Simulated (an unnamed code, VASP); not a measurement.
# CrCl3 in two plane-wave programs, part 2 of 2

Wanted: the spread between two codes on one cell, functional and k mesh.

VASP 6.6.1 and the unnamed code.

So far. Step 2 (unnamed code: single point, PBE, DFT+U): The run ends at a pressure of 2.64 GPa, with forces up to 0.27 eV/Å.

In doubt: warnings of the run leave room for a lower electronic state, so energies may not be the lowest and differences between runs may mislead.

### Step 3. VASP: single point, PBE, DFT+U

Level of this step: PBE, DFT+U (Cr d 3.5 eV), spin-polarised from an antiferromagnetic start; plane waves and PAW (Cr_pv, Cl) (VASP).

The same cell, functional, mesh and smearing now go to VASP, with its own data sets and cutoff.

Lines of VASP's logs that name or quote its potential files are left out.

INCAR reads:

```
SYSTEM = CrCl3
PREC = Normal
ENCUT = 350
EDIFF = 1E-06
NELM = 150
ISMEAR = -1
SIGMA = 0.1
LREAL = .FALSE.
ALGO = Normal
GGA = PE
NBANDS = 84
ISPIN = 2
MAGMOM = 3 -3 -3 3 0 0 0 0 0 0 0 0 0 0 0 0
LDAU = .TRUE.
LDAUTYPE = 2
LDAUL = 2 -1
LDAUU = 3.5 0
LDAUJ = 0 0
LDAUPRINT = 1
LASPH = .TRUE.
LMAXMIX = 4
LORBIT = 11
LWAVE = .FALSE.
LCHARG = .TRUE.
KPAR = 4
AMIX = 0.2
BMIX = 1E-04
AMIX_MAG = 0.8
BMIX_MAG = 1E-04
```

POSCAR reads:

```
CrCl3
1.0
    2.9980550308      1.7309278791      5.9617363935
   -5.9961100616      3.4618557582     11.9234727870
   -2.9980550308     -1.7309278791     11.9234727870
Cr Cl
4 12
Direct
    0.3334694100      0.0000000000      0.3334694100
    0.3334694100      0.5000000000      0.3334694100
    0.6665305900      0.0000000000      0.6665305900
    0.6665305900      0.5000000000      0.6665305900
    0.7189922000      0.8218606200      0.4306540800
    0.7189922000      0.3218606200      0.4306540800
    0.9256246800      0.1441690600      0.2810078000
    0.9256246800      0.6441690600      0.2810078000
    0.0743753200      0.8558309400      0.7189922000
    0.0743753200      0.3558309400      0.7189922000
    0.5693459200      0.6776915600      0.9256246800
    0.5693459200      0.1776915600      0.9256246800
    0.2810078000      0.1781393800      0.5693459200
    0.2810078000      0.6781393800      0.5693459200
    0.4306540800      0.3223084400      0.0743753200
    0.4306540800      0.8223084400      0.0743753200
```

KPOINTS reads:

```
Automatic mesh
0
Gamma
6 3 6
0 0 0
```

Potentials, in the order of the species: Cr_pv and Cl (PBE family, release 64).

Command:

```bash
$ mpirun -np 4 vasp_std
```

Numbers of over 12 decimals in the logs are rounded to 6 here.

The log of the run:

```text
[banner, memory and clock lines left out]
running    4 mpi-ranks, on    1 nodes
 distrk:  each k-point on    1 cores,    4 groups
 distr:  one band on    1 cores,    1 groups

 POSCAR found type information on POSCAR CrCl
 POSCAR found :  2 types and      16 ions
 LDA part: xc-table for (Slater+PW92), standard interpolation
|                                                                             |
|           W    W    AA    RRRRR   N    N  II  N    N   GGGG   !!!           |
|           W    W   A  A   R    R  NN   N  II  NN   N  G    G  !!!           |
|           W    W  A    A  R    R  N N  N  II  N N  N  G       !!!           |
|           W WW W  AAAAAA  RRRRR   N  N N  II  N  N N  G  GGG   !            |
|           WW  WW  A    A  R   R   N   NN  II  N   NN  G    G                |
|           W    W  A    A  R    R  N    N  II  N    N   GGGG   !!!           |
|                                                                             |
|     Your reciprocal lattice and k-lattice belong to different lattice       |
|     classes:                                                                |
|                                                                             |
|        The reciprocal lattice is simple monoclinic,                         |
|        whereas your k-lattice is rhombohedral (trigonal).                   |
|                                                                             |
|     Results are often still useful ...                                      |
|                                                                             |

 POSCAR, INCAR and KPOINTS ok, starting setup
 FFT: planning ... GRIDC
 FFT: planning ... GRID_SOFT
 FFT: planning ... GRID
 WAVECAR not read
 entering main loop
       N       E                     dE             d eps       ncg     rms          rms(c)
DAV:   1     0.113311377682E+04    0.11331E+04   -0.54602E+04 22032   0.109E+03
DAV:   2     0.516426955523E+02   -0.10815E+04   -0.10239E+04 22700   0.316E+02
DAV:   3    -0.699096566737E+02   -0.12155E+03   -0.12008E+03 21216   0.112E+02
DAV:   4    -0.731473256571E+02   -0.32377E+01   -0.32310E+01 21432   0.198E+01
DAV:   5    -0.732466825910E+02   -0.99357E-01   -0.99328E-01 24636   0.344E+00    0.291E+01
DAV:   6    -0.694077445605E+02    0.38389E+01   -0.31573E+01 24156   0.280E+01    0.194E+01
DAV:   7    -0.701008584409E+02   -0.69311E+00   -0.35256E+00 22736   0.845E+00    0.156E+01
DAV:   8    -0.702824480256E+02   -0.18159E+00   -0.11385E+00 21672   0.441E+00    0.931E+00
DAV:   9    -0.704116430224E+02   -0.12919E+00   -0.47302E-01 24776   0.613E+00    0.539E+00
DAV:  10    -0.704594322600E+02   -0.47789E-01   -0.16765E-01 21756   0.344E+00    0.990E-01
DAV:  11    -0.704532545092E+02    0.61778E-02   -0.26819E-02 19696   0.629E-01    0.821E-01
DAV:  12    -0.704507147984E+02    0.25397E-02   -0.15765E-02 20608   0.370E-01    0.615E-01
DAV:  13    -0.704506154013E+02    0.99397E-04   -0.29023E-03 20976   0.247E-01    0.262E-01
DAV:  14    -0.704504889070E+02    0.12649E-03   -0.12648E-03 23048   0.242E-01    0.104E-01
DAV:  15    -0.704505733994E+02   -0.84492E-04   -0.28373E-04 21816   0.656E-02    0.423E-02
DAV:  16    -0.704505661425E+02    0.72570E-05   -0.32721E-05 20568   0.237E-02    0.254E-02
DAV:  17    -0.704505761068E+02   -0.99643E-05   -0.20667E-05 21636   0.281E-02    0.283E-02
DAV:  18    -0.704505755845E+02    0.52220E-06   -0.55118E-06 17968   0.106E-02
   1 F= -.70450576E+02 E0= -.70450572E+02  d E =-.640932E-05  mag=     0.0000
```

From OUTCAR (step 3):

```text
ion  position               nearest neighbor table
   1  0.333  0.000  0.333-   5 2.35   9 2.35  15 2.35   7 2.35  14 2.35  12 2.35
   2  0.333  0.500  0.333-   6 2.35  10 2.35  16 2.35   8 2.35  13 2.35  11 2.35
   3  0.667  0.000  0.667-  13 2.35   7 2.35  11 2.35   9 2.35   6 2.35  16 2.35
   4  0.667  0.500  0.667-  14 2.35   8 2.35  12 2.35  10 2.35   5 2.35  15 2.35
   5  0.719  0.822  0.431-   1 2.35   4 2.35
   6  0.719  0.322  0.431-   2 2.35   3 2.35
   7  0.926  0.144  0.281-   3 2.35   1 2.35
   8  0.926  0.644  0.281-   4 2.35   2 2.35
   9  0.074  0.856  0.719-   1 2.35   3 2.35
  10  0.074  0.356  0.719-   2 2.35   4 2.35
  11  0.569  0.678  0.926-   3 2.35   2 2.35
  12  0.569  0.178  0.926-   4 2.35   1 2.35
  13  0.281  0.178  0.569-   3 2.35   2 2.35
  14  0.281  0.678  0.569-   4 2.35   1 2.35
  15  0.431  0.322  0.074-   1 2.35   4 2.35
  16  0.431  0.822  0.074-   2 2.35   3 2.35

  LATTYP: Found a simple monoclinic cell.
 ALAT       =     6.8939644702
 B/A-ratio  =     0.8697622518
 C/A-ratio  =     1.3253250072
 COS(beta)  =    -0.1837387991

 Subroutine GETGRP returns: Found  2 space group operations
 (whereof  2 operations were pure point group operations)

The static configuration has the point symmetry S_2 .

 Found     56 irreducible k-points:

   k-points           NKPTS =     56   k-points in BZ     NKDIM =     56   number of bands    NBANDS=     84

   dimension x,y,z NGX =    32 NGY =   64 NGZ =   60
   dimension x,y,z NGXF=    64 NGYF=  128 NGZF=  120

   ENCUT  =  350.0 eV  25.72 Ry    5.07 a.u.  10.52 21.03 18.94*2*pi/ulx,y,z

   NELECT =     132.0000    total number of electrons

 k-points in reciprocal lattice and weights: Automatic mesh
   0.00000000  0.00000000  0.00000000       0.009
   0.16666667 -0.00000000  0.00000000       0.019
   0.33333333 -0.00000000  0.00000000       0.019
   0.50000000 -0.00000000  0.00000000       0.009
  -0.00000000  0.33333333  0.00000000       0.019
   0.16666667  0.33333333  0.00000000       0.019
  -0.16666667  0.33333333  0.00000000       0.019
   0.33333333  0.33333333  0.00000000       0.019
  -0.33333333  0.33333333  0.00000000       0.019
[...]
-0.33333333  0.33333333  0.50000000       0.019
   0.50000000  0.33333333  0.50000000       0.019

atom =   1  type =  1  l = 2

 onsite density matrix

spin component  1

  0.7311  0.2866  0.0003 -0.0008 -0.0012
  0.2866  0.5313 -0.0014  0.0007  0.0015
  0.0003 -0.0014  0.9338  0.0009  0.0003
 -0.0008  0.0007  0.0009  0.5323 -0.2853
 -0.0012  0.0015  0.0003 -0.2853  0.7324

spin component  2

  0.0918 -0.0739  0.0005  0.0004  0.0002
 -0.0739  0.1424  0.0002 -0.0005 -0.0006
  0.0005  0.0002  0.0354 -0.0001  0.0003
  0.0004 -0.0005 -0.0001  0.1418  0.0732
[...]
6 -93.1398       7 -93.1288       8 -93.1288       9 -93.1288      10 -93.1288
      11 -93.1393      12 -93.1393      13 -93.1398      14 -93.1398      15 -93.1393
      16 -93.1393

 E-fermi :   2.1941

 spin component 1
 k-point     1 :       0.0000    0.0000    0.0000
  band No.  band energies     occupation
    ...
     62       0.5053      1.00000
     63       0.5441      1.00000
     64       0.6682      1.00000
     65       0.7092      1.00000
     66       0.7328      1.00000
     67       3.6839      0.00000
     68       3.7177      0.00000
     69       3.7657      0.00000
     70       3.8089      0.00000
     71       5.0096      0.00000
    ...

 k-point     2 :       0.1667   -0.0000    0.0000
  band No.  band energies     occupation
    ...
     62       0.5118      1.00000
     63       0.5443      1.00000
     64       0.5852      1.00000
     65       0.6569      1.00000
     66       0.7123      1.00000
     67       3.6792      0.00000
     68       3.7162      0.00000
     69       3.7428      0.00000
     70       3.8197      0.00000
     71       5.0148      0.00000
    ...

 k-point     3 :       0.3333   -0.0000    0.0000
  band No.  band energies     occupation
    ...
     62       0.4336      1.00000
     63       0.5313      1.00000
     64       0.6002      1.00000
     65       0.6602      1.00000
     66       0.7408      1.00000
     67       3.6650      0.00000
     68       3.6955      0.00000
     69       3.7694      0.00000
     70       3.8039      0.00000
     71       5.0278      0.00000
    ...

 k-point     4 :       0.5000   -0.0000    0.0000
  band No.  band energies     occupation
    ...
     62       0.4398      1.00000
     63       0.5399      1.00000
     64       0.6607      1.00000
     65       0.6940      1.00000
     66       0.7299      1.00000
     67       3.6495      0.00000
     68       3.7042      0.00000
     69       3.7527      0.00000
     70       3.8219      0.00000
     71       5.0358      0.00000
    ...

 k-point     5 :      -0.0000    0.3333    0.0000
  band No.  band energies     occupation
    ...
     62       0.5230      1.00000
     63       0.5902      1.00000
     64       0.6097      1.00000
     65       0.7146      1.00000
     66       0.7413      1.00000
     67       3.6602      0.00000
     68       3.7104      0.00000
     69       3.7714      0.00000
     70       3.8274      0.00000
     71       4.9118      0.00000
    ...

 k-point     6 :       0.1667    0.3333    0.0000
  band No.  band energies     occupation
    ...
     62       0.5088      1.00000
     63       0.5348      1.00000
     64       0.5861      1.00000
     65       0.6853      1.00000
     66       0.7198      1.00000
     67       3.6511      0.00000
     68       3.7008      0.00000
     69       3.7693      0.00000
     70       3.8052      0.00000
     71       4.9163      0.00000
    ...

  Total        6.9721770      7.0898494      6.5603176     -0.1080505     -0.0184676      0.0049435
  in kB       30.0889059     30.5967292     28.3114988     -0.4662991     -0.0796980      0.0213340
  external PRESSURE =      29.6657113 kB  Pullay stress =       0.0000000 kB

  energy-cutoff  :      350.00
  volume of cell :      371.26
      direct lattice vectors                 reciprocal lattice vectors
     2.998055031  1.730927879  5.961736393     0.166774791  0.096287470  0.055912122
    -5.996110062  3.461855758 11.923472787    -0.083387395  0.144431205  0.000000000
    -2.998055031 -1.730927879 11.923472787     0.000000000 -0.192574941  0.055912122

 POSITION                                       TOTAL-FORCE (eV/Angst)
 -----------------------------------------------------------------------------------
      0.00000      0.00000      5.96417        -0.005546     -0.002651     -0.015668
     -2.99806      1.73093     11.92591        -0.005546     -0.002651     -0.015668
      0.00000      0.00000     11.92104         0.005546      0.002651      0.015668
     -2.99806      1.73093     17.88278         0.005546      0.002651      0.015668
     -4.06351      3.34426     19.22077         0.077493      0.144751      0.268399
     -1.06546      1.61333     13.25903         0.077493      0.144751      0.268399
      1.06814      1.61488     10.58792        -0.087288      0.163558     -0.290846
     -1.92991      3.34581     16.54965        -0.087288      0.163558     -0.290846
     -7.06425      1.84698     19.22077         0.087288     -0.163558      0.290846
     -4.06620      0.11605     13.25903         0.087288     -0.163558      0.290846
     -5.13166      1.72938     22.51139         0.163412     -0.016445     -0.267453
     -2.13360     -0.00155     16.54965         0.163412     -0.016445     -0.267453
     -1.93260      0.11760     10.58792        -0.077493     -0.144751     -0.268399
     -4.93065      1.84853     16.54965        -0.077493     -0.144751     -0.268399
     -0.86445      1.73248      7.29729        -0.163412      0.016445      0.267453
     -3.86251      3.46341     13.25903        -0.163412      0.016445      0.267453
 -----------------------------------------------------------------------------------
    total drift:                               -0.000000      0.000000     -0.000000

  FREE ENERGIE OF THE ION-ELECTRON SYSTEM (eV)
  ---------------------------------------------------
  free  energy   TOTEN  =       -70.4505755845 eV

  energy  without entropy=      -70.4505691752  energy(sigma->0) =      -70.45057238

 total charge
# of ion       s       p       d       tot
------------------------------------------
    1        0.273   6.279   3.939  10.491
    2        0.273   6.279   3.939  10.491
    3        0.273   6.279   3.939  10.491
    4        0.273   6.279   3.939  10.491
    5        1.604   3.531   0.000   5.135
    6        1.604   3.531   0.000   5.135
    7        1.604   3.532   0.000   5.136
    8        1.604   3.532   0.000   5.136
    9        1.604   3.532   0.000   5.136
   10        1.604   3.532   0.000   5.136
   11        1.604   3.531   0.000   5.135
   12        1.604   3.531   0.000   5.135
   13        1.604   3.531   0.000   5.135
   14        1.604   3.531   0.000   5.135
   15        1.604   3.531   0.000   5.135
   16        1.604   3.531   0.000   5.135
--------------------------------------------------
tot         20.338  67.491  15.757 103.587

 magnetization (x)
# of ion       s       p       d       tot
------------------------------------------
    1        0.028   0.031   2.951   3.010
    2       -0.028  -0.031  -2.951  -3.010
    3       -0.028  -0.031  -2.951  -3.010
    4        0.028   0.031   2.951   3.010
    5       -0.001  -0.048   0.000  -0.049
    6        0.001   0.048   0.000   0.049
    7        0.000  -0.000   0.000  -0.000
    8       -0.000   0.000   0.000   0.000
    9       -0.000   0.000   0.000   0.000
   10        0.000  -0.000   0.000  -0.000
   11        0.001   0.048   0.000   0.049
   12       -0.001  -0.048   0.000  -0.049
   13        0.001   0.048   0.000   0.049
   14       -0.001  -0.048   0.000  -0.049
   15       -0.001  -0.048   0.000  -0.049
   16        0.001   0.048   0.000   0.049
--------------------------------------------------
tot          0.000   0.000   0.000   0.000

[... 1 further part left out ...]
```

The run ends at a pressure of 2.97 GPa, with forces up to 0.34 eV/Å.

### Step 4. Side by side

Known differences besides the PAW data sets themselves: U acts on the PAW sphere in VASP and on atomic orbitals in the unnamed code, so only states and trends compare; the data sets hold 140 valence electrons in the unnamed code (default PAW (the set named soft_2) files) and 132 in VASP; the cutoff is 420 eV in the unnamed code and 350 eV in VASP (PREC = Normal); site moments are counted in spheres of each program's own size. Total energies have different zeros and are not compared.

The two programs side by side:

| quantity | unnamed code | VASP | difference |
| --- | --- | --- | --- |
| pressure (GPa) | 2.64 | 2.97 | -0.33 |
| gap on the k mesh (eV) | 2.559 | 2.819 | -0.260 |
| moment on Cr1 (μB) | 2.80 | 3.01 | -0.21 |
| moment on Cr2 (μB) | -2.80 | -3.01 | +0.21 |
| moment on Cr3 (μB) | -2.80 | -3.01 | +0.21 |
| moment on Cr4 (μB) | 2.80 | 3.01 | -0.21 |
| moment on Cl5 (μB) | -0.06 | -0.05 | -0.01 |
| moment on Cl6 (μB) | 0.06 | 0.05 | +0.01 |
| moment on Cl11 (μB) | 0.06 | 0.05 | +0.01 |
| moment on Cl12 (μB) | -0.06 | -0.05 | -0.01 |

Forces on 10 of the 16 atoms, picked by the larger force of the two programs (eV/Å; atoms numbered as in POSCAR):

| atom | unnamed code x, y, z | VASP x, y, z |
| --- | --- | --- |
| Cl5 | 0.059, 0.111, 0.194 | 0.077, 0.145, 0.268 |
| Cl6 | 0.059, 0.111, 0.194 | 0.077, 0.145, 0.268 |
| Cl7 | -0.070, 0.135, -0.225 | -0.087, 0.164, -0.291 |
| Cl8 | -0.070, 0.135, -0.225 | -0.087, 0.164, -0.291 |
| Cl9 | 0.070, -0.135, 0.225 | 0.087, -0.164, 0.291 |
| Cl10 | 0.070, -0.135, 0.225 | 0.087, -0.164, 0.291 |
| Cl11 | 0.125, -0.016, -0.193 | 0.163, -0.016, -0.267 |
| Cl12 | 0.125, -0.016, -0.193 | 0.163, -0.016, -0.267 |
| Cl13 | -0.059, -0.111, -0.194 | -0.077, -0.145, -0.268 |
| Cl14 | -0.059, -0.111, -0.194 | -0.077, -0.145, -0.268 |

The forces differ by 40 meV/Å r.m.s., which is 24.7 % of the r.m.s. force of 0.16 eV/Å (both taken over all components).

### Step 5. Outcome

```json
{
 "difference in moment on Cr1 (single point, PBE, DFT+U)": "-0.21 μB"
}
```

The difference in moment on Cr1 is -0.21 μB (single point, PBE, DFT+U). How closely two codes agree says nothing of how well the functional describes the real material.

[Lines on the potential files, build, host, timing and source positions are cut from VASP's logs without a mark.]

[Logs are printed without paths, hosts, clocks, repeated set-up lines and the standing remarks that a program may print on its own settings, such as how far it seeks lower states.]

[Hosts, paths, dates, database ids (printed as entryN), source tags and the programs' standing remarks are cut or masked in the printed files.]
